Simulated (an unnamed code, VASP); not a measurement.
# Cross-check of C (Diamond) between VASP and the unnamed code

Wanted: the spread between two codes on one cell, functional and k mesh. The cell is taken from a series of runs on this material, whose earlier steps may have relaxed, scaled, displaced or heated it; both programs get it as it stands.

Main program and level: unnamed code; plane waves, with VASP 6.6.1 beside it; PBE.

## 1. The starting structure

The structure is trigonal, space group R-3m (No. 166). Conventional cell: a = 2.425 Å, b = 2.425 Å, c = 6.214 Å, α = 90.00°, β = 90.00°, γ = 120.00°. Nearest to C lie 4 C at 1.49 to 1.55 Å.

## 2. VASP: zone-centre phonons, PBE, pair 1

Second derivatives magnify differences that forces hide, and they need a tight electronic threshold.

Lines of VASP's logs that name or quote its potential files are left out.

INCAR reads:

```
SYSTEM = C
PREC = Accurate
ENCUT = 600
EDIFF = 1E-08
NELM = 120
ISMEAR = 0
SIGMA = 0.01
LREAL = .FALSE.
ALGO = Normal
GGA = PE
NBANDS = 10
LORBIT = 11
LWAVE = .FALSE.
LCHARG = .FALSE.
ISIF = 2
IBRION = 8
LEPSILON = .TRUE.
LASPH = .TRUE.
GGA_COMPAT = .FALSE.
EFERMI = MIDGAP
KPAR = 2
```

POSCAR reads:

```
C
1.0
    0.0530287379      1.7674107246      1.7674107246
    1.7674107246      0.0530287379      1.7674107246
    1.7674107246      1.7674107246      0.0530287379
C
2
Direct
    0.5005231486      0.5005231486      0.5005231486
    0.7494768514      0.7494768514      0.7494768514
```

KPOINTS reads:

```
Automatic mesh
0
Gamma
12 12 12
0 0 0
```

The projector-augmented-wave data sets are C (PBE family, release 64).

The run is started by

```console
mpirun -np 2 vasp_std
```

Numbers of over 12 decimals in the logs are rounded to 6 here.

What it wrote:

```text
[banner, memory and clock lines left out]
running    2 mpi-ranks, on    1 nodes
 distrk:  each k-point on    1 cores,    2 groups
 distr:  one band on    1 cores,    1 groups

 POSCAR found type information on POSCAR C
 POSCAR found :  1 types and       2 ions
 LDA part: xc-table for (Slater+PW92), standard interpolation
 POSCAR, INCAR and KPOINTS ok, starting setup
 FFT: planning ... GRIDC
 FFT: planning ... GRID_SOFT
 FFT: planning ... GRID
 WAVECAR not read
 entering main loop
       N       E                     dE             d eps       ncg     rms          rms(c)
DAV:   1     0.298983518085E+01    0.29898E+01   -0.54224E+03  3918   0.875E+02
DAV:   2    -0.184509719228E+02   -0.21441E+02   -0.20783E+02  5138   0.139E+02
DAV:   3    -0.188263832504E+02   -0.37541E+00   -0.37469E+00  4516   0.151E+01
DAV:   4    -0.188269896584E+02   -0.60641E-03   -0.60639E-03  4194   0.723E-01
DAV:   5    -0.188269903307E+02   -0.67232E-06   -0.67230E-06  4344   0.233E-02    0.609E+00
DAV:   6    -0.182292564980E+02    0.59773E+00   -0.33707E-01  3966   0.444E+00    0.364E+00
DAV:   7    -0.180289959913E+02    0.20026E+00   -0.39835E-01  4192   0.489E+00    0.880E-01
DAV:   8    -0.180309114174E+02   -0.19154E-02   -0.92724E-03  4004   0.802E-01    0.451E-02
DAV:   9    -0.180309364429E+02   -0.25025E-04   -0.64799E-05  4644   0.704E-02    0.252E-02
DAV:  10    -0.180309572095E+02   -0.20767E-04   -0.14887E-05  4072   0.379E-02    0.529E-03
DAV:  11    -0.180309573794E+02   -0.16983E-06   -0.47504E-07  4876   0.712E-03    0.136E-03
DAV:  12    -0.180309573867E+02   -0.73736E-08   -0.26685E-08  4200   0.157E-03
   1 F= -.18030957E+02 E0= -.18030957E+02  d E =0.000000E+00
 Linear response reoptimize wavefunctions to high precision
DAV:   1    -0.180309573758E+02    0.10916E-07   -0.19950E-09  4172   0.427E-04
DAV:   2    -0.180309573758E+02   -0.19782E-10   -0.41016E-12  2140   0.197E-05
 Linear response G [H, r] |phi>, progress :
  Direction:   1
       N       E                     dE             d eps       ncg     rms
RMM:   1    -0.313574390280E+02   -0.31357E+02   -0.18813E-01  8726   0.431E+01
RMM:   2    -0.308216383258E+02    0.53580E+00   -0.93658E-01  5984   0.838E+00
RMM:   3    -0.308303978576E+02   -0.87595E-02   -0.28231E-03  6411   0.472E-01
RMM:   4    -0.308304954867E+02   -0.97629E-04   -0.28530E-05  6710   0.366E-02
RMM:   5    -0.308304964692E+02   -0.98255E-06   -0.72358E-06  6642   0.433E-03
RMM:   6    -0.308304965083E+02   -0.39034E-07   -0.72032E-06  6118   0.139E-03
RMM:   7    -0.308304965275E+02   -0.19249E-07   -0.74554E-06  4931   0.111E-03
RMM:   8    -0.308304965279E+02   -0.37882E-09   -0.75602E-06  4836   0.108E-03
RMM:   9    -0.308304965500E+02   -0.22136E-07   -0.76309E-06  4502   0.108E-03
RMM:  10    -0.308304965572E+02   -0.71803E-08   -0.77258E-06  3809   0.107E-03
 Linear response G [H, r] |phi>, progress :
  Direction:   2
       N       E                     dE             d eps       ncg     rms
RMM:   1    -0.356826555752E+02   -0.35683E+02   -0.52910E+01  8944   0.419E+01
RMM:   2    -0.329448984998E+02    0.27378E+01   -0.64363E-01  6033   0.720E+00
RMM:   3    -0.329484284444E+02   -0.35299E-02   -0.22481E-03  6392   0.397E-01
RMM:   4    -0.329484490118E+02   -0.20567E-04   -0.21140E-05  6876   0.309E-02
RMM:   5    -0.329484490006E+02    0.11281E-07   -0.38337E-06  6762   0.334E-03
RMM:   6    -0.329484489981E+02    0.24369E-08   -0.36460E-06  6272   0.111E-03
RMM:   7    -0.329484489987E+02   -0.56767E-09   -0.36547E-06  5107   0.909E-04
RMM:   8    -0.329484490093E+02   -0.10627E-07   -0.37552E-06  5111   0.899E-04
RMM:   9    -0.329484490155E+02   -0.61989E-08   -0.38010E-06  4842   0.894E-04
RMM:  10    -0.329484490235E+02   -0.80054E-08   -0.39796E-06  4295   0.891E-04
 Linear response G [H, r] |phi>, progress :
  Direction:   3
       N       E                     dE             d eps       ncg     rms
RMM:   1    -0.237436994513E+02   -0.23744E+02    0.37507E+01  8654   0.411E+01
RMM:   2    -0.242841507055E+02   -0.54045E+00   -0.14783E+00  5998   0.781E+00
RMM:   3    -0.242275145318E+02    0.56636E-01   -0.15630E-02  6478   0.452E-01
RMM:   4    -0.242265290432E+02    0.98549E-03   -0.17703E-03  6770   0.360E-02
RMM:   5    -0.242263618056E+02    0.16724E-03   -0.62938E-05  6671   0.401E-03
RMM:   6    -0.242263575786E+02    0.42271E-05   -0.19550E-05  6109   0.117E-03
RMM:   7    -0.242263561933E+02    0.13853E-05   -0.25657E-06  4936   0.904E-04
RMM:   8    -0.242263560564E+02    0.13684E-06    0.83528E-06  4765   0.883E-04
RMM:   9    -0.242263561590E+02   -0.10260E-06   -0.53890E-06  4424   0.879E-04
RMM:  10    -0.242263561547E+02    0.43549E-08   -0.53199E-06  3737   0.874E-04
 Linear response to external field (no local field effect), progress :
  Direction:   1
       N       E                     dE             d eps       ncg     rms          rms(c)
RMM:   1    -0.155511520467E+00   -0.15551E+00   -0.56262E-01  8501   0.211E+00
RMM:   2    -0.158850647433E+00   -0.33391E-02   -0.78094E-04  6069   0.232E-01
RMM:   3    -0.158853443769E+00   -0.27963E-05   -0.19400E-06  6149   0.916E-03
RMM:   4    -0.158853454162E+00   -0.10393E-07   -0.11456E-08  6088   0.590E-04
RMM:   5    -0.158853454195E+00   -0.32907E-10   -0.47432E-09  4400   0.612E-05
 change of polarisation eV/A/(eV/A) component  1 :     0.318     0.065     0.024
 dielectric tensor                  component  1 :     6.452     1.117     0.414
 Linear response to external field (no local field effect), progress :
  Direction:   2
       N       E                     dE             d eps       ncg     rms          rms(c)
RMM:   1    -0.163579628891E+00   -0.16358E+00   -0.57712E-01  8555   0.221E+00
RMM:   2    -0.167029092585E+00   -0.34495E-02   -0.81751E-04  6125   0.243E-01
RMM:   3    -0.167032242345E+00   -0.31498E-05   -0.24049E-06  6230   0.963E-03
RMM:   4    -0.167032257158E+00   -0.14812E-07   -0.11010E-08  6155   0.654E-04
RMM:   5    -0.167032257208E+00   -0.50237E-10   -0.20742E-09  4512   0.567E-05
 change of polarisation eV/A/(eV/A) component  2 :     0.065     0.334    -0.058
 dielectric tensor                  component  2 :     1.117     6.733    -0.998
 Linear response to external field (no local field effect), progress :
  Direction:   3
       N       E                     dE             d eps       ncg     rms          rms(c)
RMM:   1    -0.999361019726E-01   -0.99936E-01   -0.36305E-01  8651   0.173E+00
RMM:   2    -0.102225273396E+00   -0.22892E-02   -0.51157E-04  6090   0.183E-01
RMM:   3    -0.102227381736E+00   -0.21083E-05   -0.15988E-06  6221   0.784E-03
RMM:   4    -0.102227391636E+00   -0.98995E-08   -0.10207E-08  6083   0.546E-04
 change of polarisation eV/A/(eV/A) component  3 :     0.024    -0.058     0.204
 dielectric tensor                  component  3 :     0.414    -0.999     4.508
 Linear response to external field, progress :
  Direction:   1
       N       E                     dE             d eps       ncg     rms          rms(c)
RMM:   1    -0.139664508074E+00   -0.13966E+00   -0.50082E-01 21644   0.202E+00
RMM:   2    -0.142701668612E+00   -0.30372E-02   -0.70378E-04 15289   0.219E-01    0.664E-01
RMM:   3    -0.142094470575E+00    0.60720E-03   -0.63241E-04 15488   0.200E-01    0.395E-01
RMM:   4    -0.148816326801E+00   -0.67219E-02   -0.93266E-04 15452   0.251E-01    0.398E-02
RMM:   5    -0.149503731691E+00   -0.68740E-03   -0.12486E-05 15689   0.289E-02    0.537E-03
RMM:   6    -0.149581227728E+00   -0.77496E-04   -0.39981E-07 16231   0.541E-03    0.179E-03
RMM:   7    -0.149592226636E+00   -0.10999E-04   -0.53989E-08 16003   0.228E-03    0.344E-04
RMM:   8    -0.149595695463E+00   -0.34688E-05   -0.65851E-09 16189   0.597E-04    0.511E-05
RMM:   9    -0.149595821075E+00   -0.12561E-06   -0.34379E-09 13236   0.801E-05    0.942E-06
 change of polarisation eV/A/(eV/A) component  1 :     0.279     0.051    -0.031
 dielectric tensor                  component  1 :     5.793     0.871    -0.531
 Linear response to external field, progress :
  Direction:   2
       N       E                     dE             d eps       ncg     rms          rms(c)
RMM:   1    -0.139697049413E+00   -0.13970E+00   -0.50115E-01 21643   0.202E+00
RMM:   2    -0.142701661401E+00   -0.30046E-02   -0.70336E-04 15290   0.219E-01    0.664E-01
RMM:   3    -0.142094468637E+00    0.60719E-03   -0.63284E-04 15488   0.200E-01    0.395E-01
RMM:   4    -0.148816326224E+00   -0.67219E-02   -0.93321E-04 15453   0.251E-01    0.398E-02
RMM:   5    -0.149503740089E+00   -0.68741E-03   -0.12489E-05 15696   0.289E-02    0.537E-03
RMM:   6    -0.149581242815E+00   -0.77503E-04   -0.39912E-07 16225   0.541E-03    0.179E-03
RMM:   7    -0.149592246320E+00   -0.11004E-04   -0.52845E-08 16013   0.227E-03    0.344E-04
RMM:   8    -0.149595712424E+00   -0.34661E-05   -0.53630E-09 16219   0.592E-04    0.511E-05
RMM:   9    -0.149595837167E+00   -0.12474E-06   -0.20918E-09 13192   0.755E-05    0.942E-06
 change of polarisation eV/A/(eV/A) component  2 :     0.034     0.279    -0.014
 dielectric tensor                  component  2 :     0.579     5.793    -0.239
 Linear response to external field, progress :
  Direction:   3
       N       E                     dE             d eps       ncg     rms          rms(c)
RMM:   1    -0.139665688395E+00   -0.13967E+00   -0.50083E-01 21640   0.202E+00
RMM:   2    -0.142701685744E+00   -0.30360E-02   -0.70297E-04 15290   0.219E-01    0.664E-01
RMM:   3    -0.142094479993E+00    0.60721E-03   -0.63244E-04 15478   0.200E-01    0.395E-01
RMM:   4    -0.148816339503E+00   -0.67219E-02   -0.93278E-04 15451   0.251E-01    0.398E-02
RMM:   5    -0.149503753134E+00   -0.68741E-03   -0.12491E-05 15693   0.289E-02    0.537E-03
RMM:   6    -0.149581235767E+00   -0.77483E-04   -0.39979E-07 16240   0.541E-03    0.179E-03
RMM:   7    -0.149592235707E+00   -0.11000E-04   -0.53979E-08 15995   0.228E-03    0.344E-04
RMM:   8    -0.149595706296E+00   -0.34706E-05   -0.66066E-09 16201   0.597E-04    0.511E-05
RMM:   9    -0.149595830263E+00   -0.12397E-06   -0.34578E-09 13229   0.800E-05    0.941E-06
 change of polarisation eV/A/(eV/A) component  3 :     0.050    -0.031     0.279
 dielectric tensor                  component  3 :     0.864    -0.524     5.793
 Linear response DOF=           1
 Linear response progress:
  Degree of freedom:   1/  1
       N       E                     dE             d eps       ncg     rms          rms(c)
RMM:   1    -0.122576691922E+00   -0.12258E+00   -0.21694E-02 23152   0.207E+00
RMM:   2    -0.112793825152E+00    0.97829E-02   -0.14360E-03 14574   0.387E-01    0.197E-01
RMM:   3    -0.113056397384E+00   -0.26257E-03   -0.11132E-04 14440   0.117E-01    0.108E-01
RMM:   4    -0.113950461075E+00   -0.89406E-03   -0.17987E-04 14335   0.122E-01    0.150E-02
RMM:   5    -0.113943029227E+00    0.74318E-05   -0.17269E-06 15613   0.144E-02    0.560E-03
RMM:   6    -0.113920419170E+00    0.22610E-04    0.21391E-06 15457   0.426E-03    0.507E-04
RMM:   7    -0.113918498490E+00    0.19207E-05    0.24991E-07 16099   0.449E-04    0.198E-04
RMM:   8    -0.113917606725E+00    0.89176E-06    0.81388E-08 16124   0.266E-04    0.353E-05
RMM:   9    -0.113917412136E+00    0.19459E-06   -0.39439E-08 16580   0.123E-04    0.381E-06
RMM:  10    -0.113917423780E+00   -0.11644E-07   -0.38728E-08 15918   0.830E-05    0.205E-06
RMM:  11    -0.113917427351E+00   -0.35716E-08   -0.16842E-08 14566   0.802E-05    0.107E-07
 first order change of Fermi-energy   0.60540E+00
 force on displaced ion       1 direction 1 : -43.016   2.290   2.290
 Born effective charge ion    1 direction 1 :   0.000   0.000   0.000
 Born effective charges drift removed
 Linear response finished
```

Hardware: 2 MPI ranks of Intel Xeon 6975P-C (Granite Rapids), shared host.

From OUTCAR (step 2):

```text
ion  position               nearest neighbor table
   1  0.501  0.501  0.501-   2 1.49   2 1.49   2 1.49   2 1.55
   2  0.749  0.749  0.749-   1 1.49   1 1.49   1 1.49   1 1.55

  LATTYP: Found a trigonal (rhomboedric) cell.
 ALAT       =     2.5000586765
 COS(alpha) =     0.5297651782

 Subroutine GETGRP returns: Found 12 space group operations
 (whereof  6 operations were pure point group operations)

The static configuration has the point symmetry C_3v.
 The point group associated with its full space group is D_3d.

 Found    189 irreducible k-points:

   k-points           NKPTS =    189   k-points in BZ     NKDIM =    189   number of bands    NBANDS=     10

   dimension x,y,z NGX =    20 NGY =   20 NGZ =   20
   dimension x,y,z NGXF=    40 NGYF=   40 NGZF=   40

   ENCUT  =  600.0 eV  44.10 Ry    6.64 a.u.   4.99  4.99  4.99*2*pi/ulx,y,z

   NELECT =       8.0000    total number of electrons

 k-points in reciprocal lattice and weights: Automatic mesh
   0.00000000  0.00000000  0.00000000       0.001
   0.08333333  0.00000000  0.00000000       0.003
   0.16666667 -0.00000000 -0.00000000       0.003
   0.25000000  0.00000000  0.00000000       0.003
   0.33333333  0.00000000 -0.00000000       0.003
   0.41666667  0.00000000  0.00000000       0.003
   0.50000000  0.00000000  0.00000000       0.002
   0.08333333  0.08333333 -0.00000000       0.003
   0.16666667  0.08333333 -0.00000000       0.007
[...]
-0.41666667  0.50000000  0.41666667       0.003
   0.50000000  0.50000000  0.50000000       0.001

 average (electrostatic) potential at core
       1 -44.3181       2 -44.3181

  Total        2.6102874      2.6102874      2.6102874     -1.3054491     -1.3054491     -1.3054491
  in kB      396.5970025    396.5970025    396.5970025   -198.3449011   -198.3449011   -198.3449011
  external PRESSURE =     396.5970025 kB  Pullay stress =       0.0000000 kB

  energy-cutoff  :      600.00
  volume of cell :       10.55
      direct lattice vectors                 reciprocal lattice vectors
     0.053028738  1.767410725  1.767410725    -0.295960905  0.287339671  0.287339671
     1.767410725  0.053028738  1.767410725     0.287339671 -0.295960905  0.287339671
     1.767410725  1.767410725  0.053028738     0.287339671  0.287339671 -0.295960905

 POSITION                                       TOTAL-FORCE (eV/Angst)
 -----------------------------------------------------------------------------------
      1.79580      1.79580      1.79580         0.008865      0.008865      0.008865
      2.68901      2.68901      2.68901        -0.008865     -0.008865     -0.008865
 -----------------------------------------------------------------------------------
    total drift:                                0.000000      0.000000      0.000000

 MACROSCOPIC STATIC DIELECTRIC TENSOR (including local field effects in DFT)
 ------------------------------------------------------
           5.792520     0.169807     0.169807
           0.169807     5.792520     0.169807
           0.169807     0.169807     5.792520
 ------------------------------------------------------

 PIEZOELECTRIC TENSOR (including local field effects)  for field in x, y, z        (C/m^2)
          XX          YY          ZZ          XY          YZ          ZX
  --------------------------------------------------------------------------------
  x     0.00000    -0.00000    -0.00000    -0.00000     0.00000     0.00000
  y     0.00000     0.00000     0.00000     0.00000     0.00000     0.00000
  z    -0.00000    -0.00000    -0.00000    -0.00000    -0.00000    -0.00000

 BORN EFFECTIVE CHARGES (including local field effects) (in |e|, cummulative output)
 ---------------------------------------------------------------------------------
 ion    1
    1     0.00000    -0.00000    -0.00000
    2     0.00000    -0.00000     0.00000
    3     0.00000    -0.00000     0.00000
 ion    2
    1    -0.00000     0.00000     0.00000
    2    -0.00000     0.00000     0.00000
    3    -0.00000     0.00000     0.00000

 Eigenvectors and eigenvalues of the dynamical matrix
 ----------------------------------------------------

   1 f  =   42.939192 THz   269.794902 2PiTHz 1432.297283 cm-1   177.582150 meV
             X         Y         Z           dx          dy          dz
      1.795802  1.795802  1.795802    -0.188431   -0.378405    0.566836
      2.689011  2.689011  2.689011     0.188431    0.378405   -0.566836

   2 f  =   42.939192 THz   269.794902 2PiTHz 1432.297283 cm-1   177.582150 meV
             X         Y         Z           dx          dy          dz
      1.795802  1.795802  1.795802     0.545735   -0.436054   -0.109681
      2.689011  2.689011  2.689011    -0.545735    0.436054    0.109681

   3 f  =   39.550576 THz   248.503598 2PiTHz 1319.265212 cm-1   163.567966 meV
             X         Y         Z           dx          dy          dz
      1.795802  1.795802  1.795802    -0.408248   -0.408248   -0.408248
      2.689011  2.689011  2.689011     0.408248    0.408248    0.408248

   4 f  =    0.000001 THz     0.000004 2PiTHz    0.000022 cm-1     0.000003 meV
             X         Y         Z           dx          dy          dz
      1.795802  1.795802  1.795802    -0.070146   -0.697938   -0.089227
      2.689011  2.689011  2.689011    -0.070146   -0.697938   -0.089227

   5 f/i=    0.000001 THz     0.000003 2PiTHz    0.000017 cm-1     0.000002 meV
             X         Y         Z           dx          dy          dz
      1.795802  1.795802  1.795802    -0.702928    0.065539    0.039963
      2.689011  2.689011  2.689011    -0.702928    0.065539    0.039963

   6 f/i=    0.000001 THz     0.000004 2PiTHz    0.000022 cm-1     0.000003 meV
             X         Y         Z           dx          dy          dz
      1.795802  1.795802  1.795802     0.031174   -0.092664    0.700315
      2.689011  2.689011  2.689011     0.031174   -0.092664    0.700315

 MACROSCOPIC STATIC DIELECTRIC TENSOR IONIC CONTRIBUTION
 ------------------------------------------------------
           0.000000     0.000000     0.000000
           0.000000     0.000000     0.000000
           0.000000     0.000000     0.000000
 ------------------------------------------------------

 ELASTIC MODULI CONTR FROM IONIC RELAXATION (kBar)
 Direction    XX          YY          ZZ          XY          YZ          ZX
 --------------------------------------------------------------------------------
 XX         -30.2511    -27.9209    -27.9209      9.6097     35.8855      8.8298
 YY         -27.9209    -30.2511    -27.9209      8.8298      9.6097     35.8855
 ZZ         -27.9209    -27.9209    -30.2511     35.8855      8.8298      9.6097
 XY           9.6097      8.8298     35.8855   -214.9845     90.3525     90.3525
 YZ          35.8855      9.6097      8.8298     90.3525   -214.9845     90.3525
 ZX           8.8298     35.8855      9.6097     90.3525     90.3525   -214.9845
 --------------------------------------------------------------------------------

 PIEZOELECTRIC TENSOR IONIC CONTR  for field in x, y, z        (C/m^2)
          XX          YY          ZZ          XY          YZ          ZX
  --------------------------------------------------------------------------------
  x    -0.00000    -0.00000     0.00000    -0.00000     0.00000    -0.00000
  y    -0.00000     0.00000    -0.00000     0.00000     0.00000    -0.00000
  z    -0.00000    -0.00000    -0.00000    -0.00000     0.00000    -0.00000
```

[end of part 1 of 3]

[Lines on the potential files, build, host, timing and source positions are cut from VASP's logs without a mark.]

[Logs are printed without paths, hosts, clocks, repeated set-up lines and the standing remarks that a program may print on its own settings, such as how far it seeks lower states.]

[Hosts, paths, dates, database ids (printed as entryN), source tags and the programs' standing remarks are cut or masked in the printed files.]

[VASP runs that did not converge can be left out without a line of their own.]
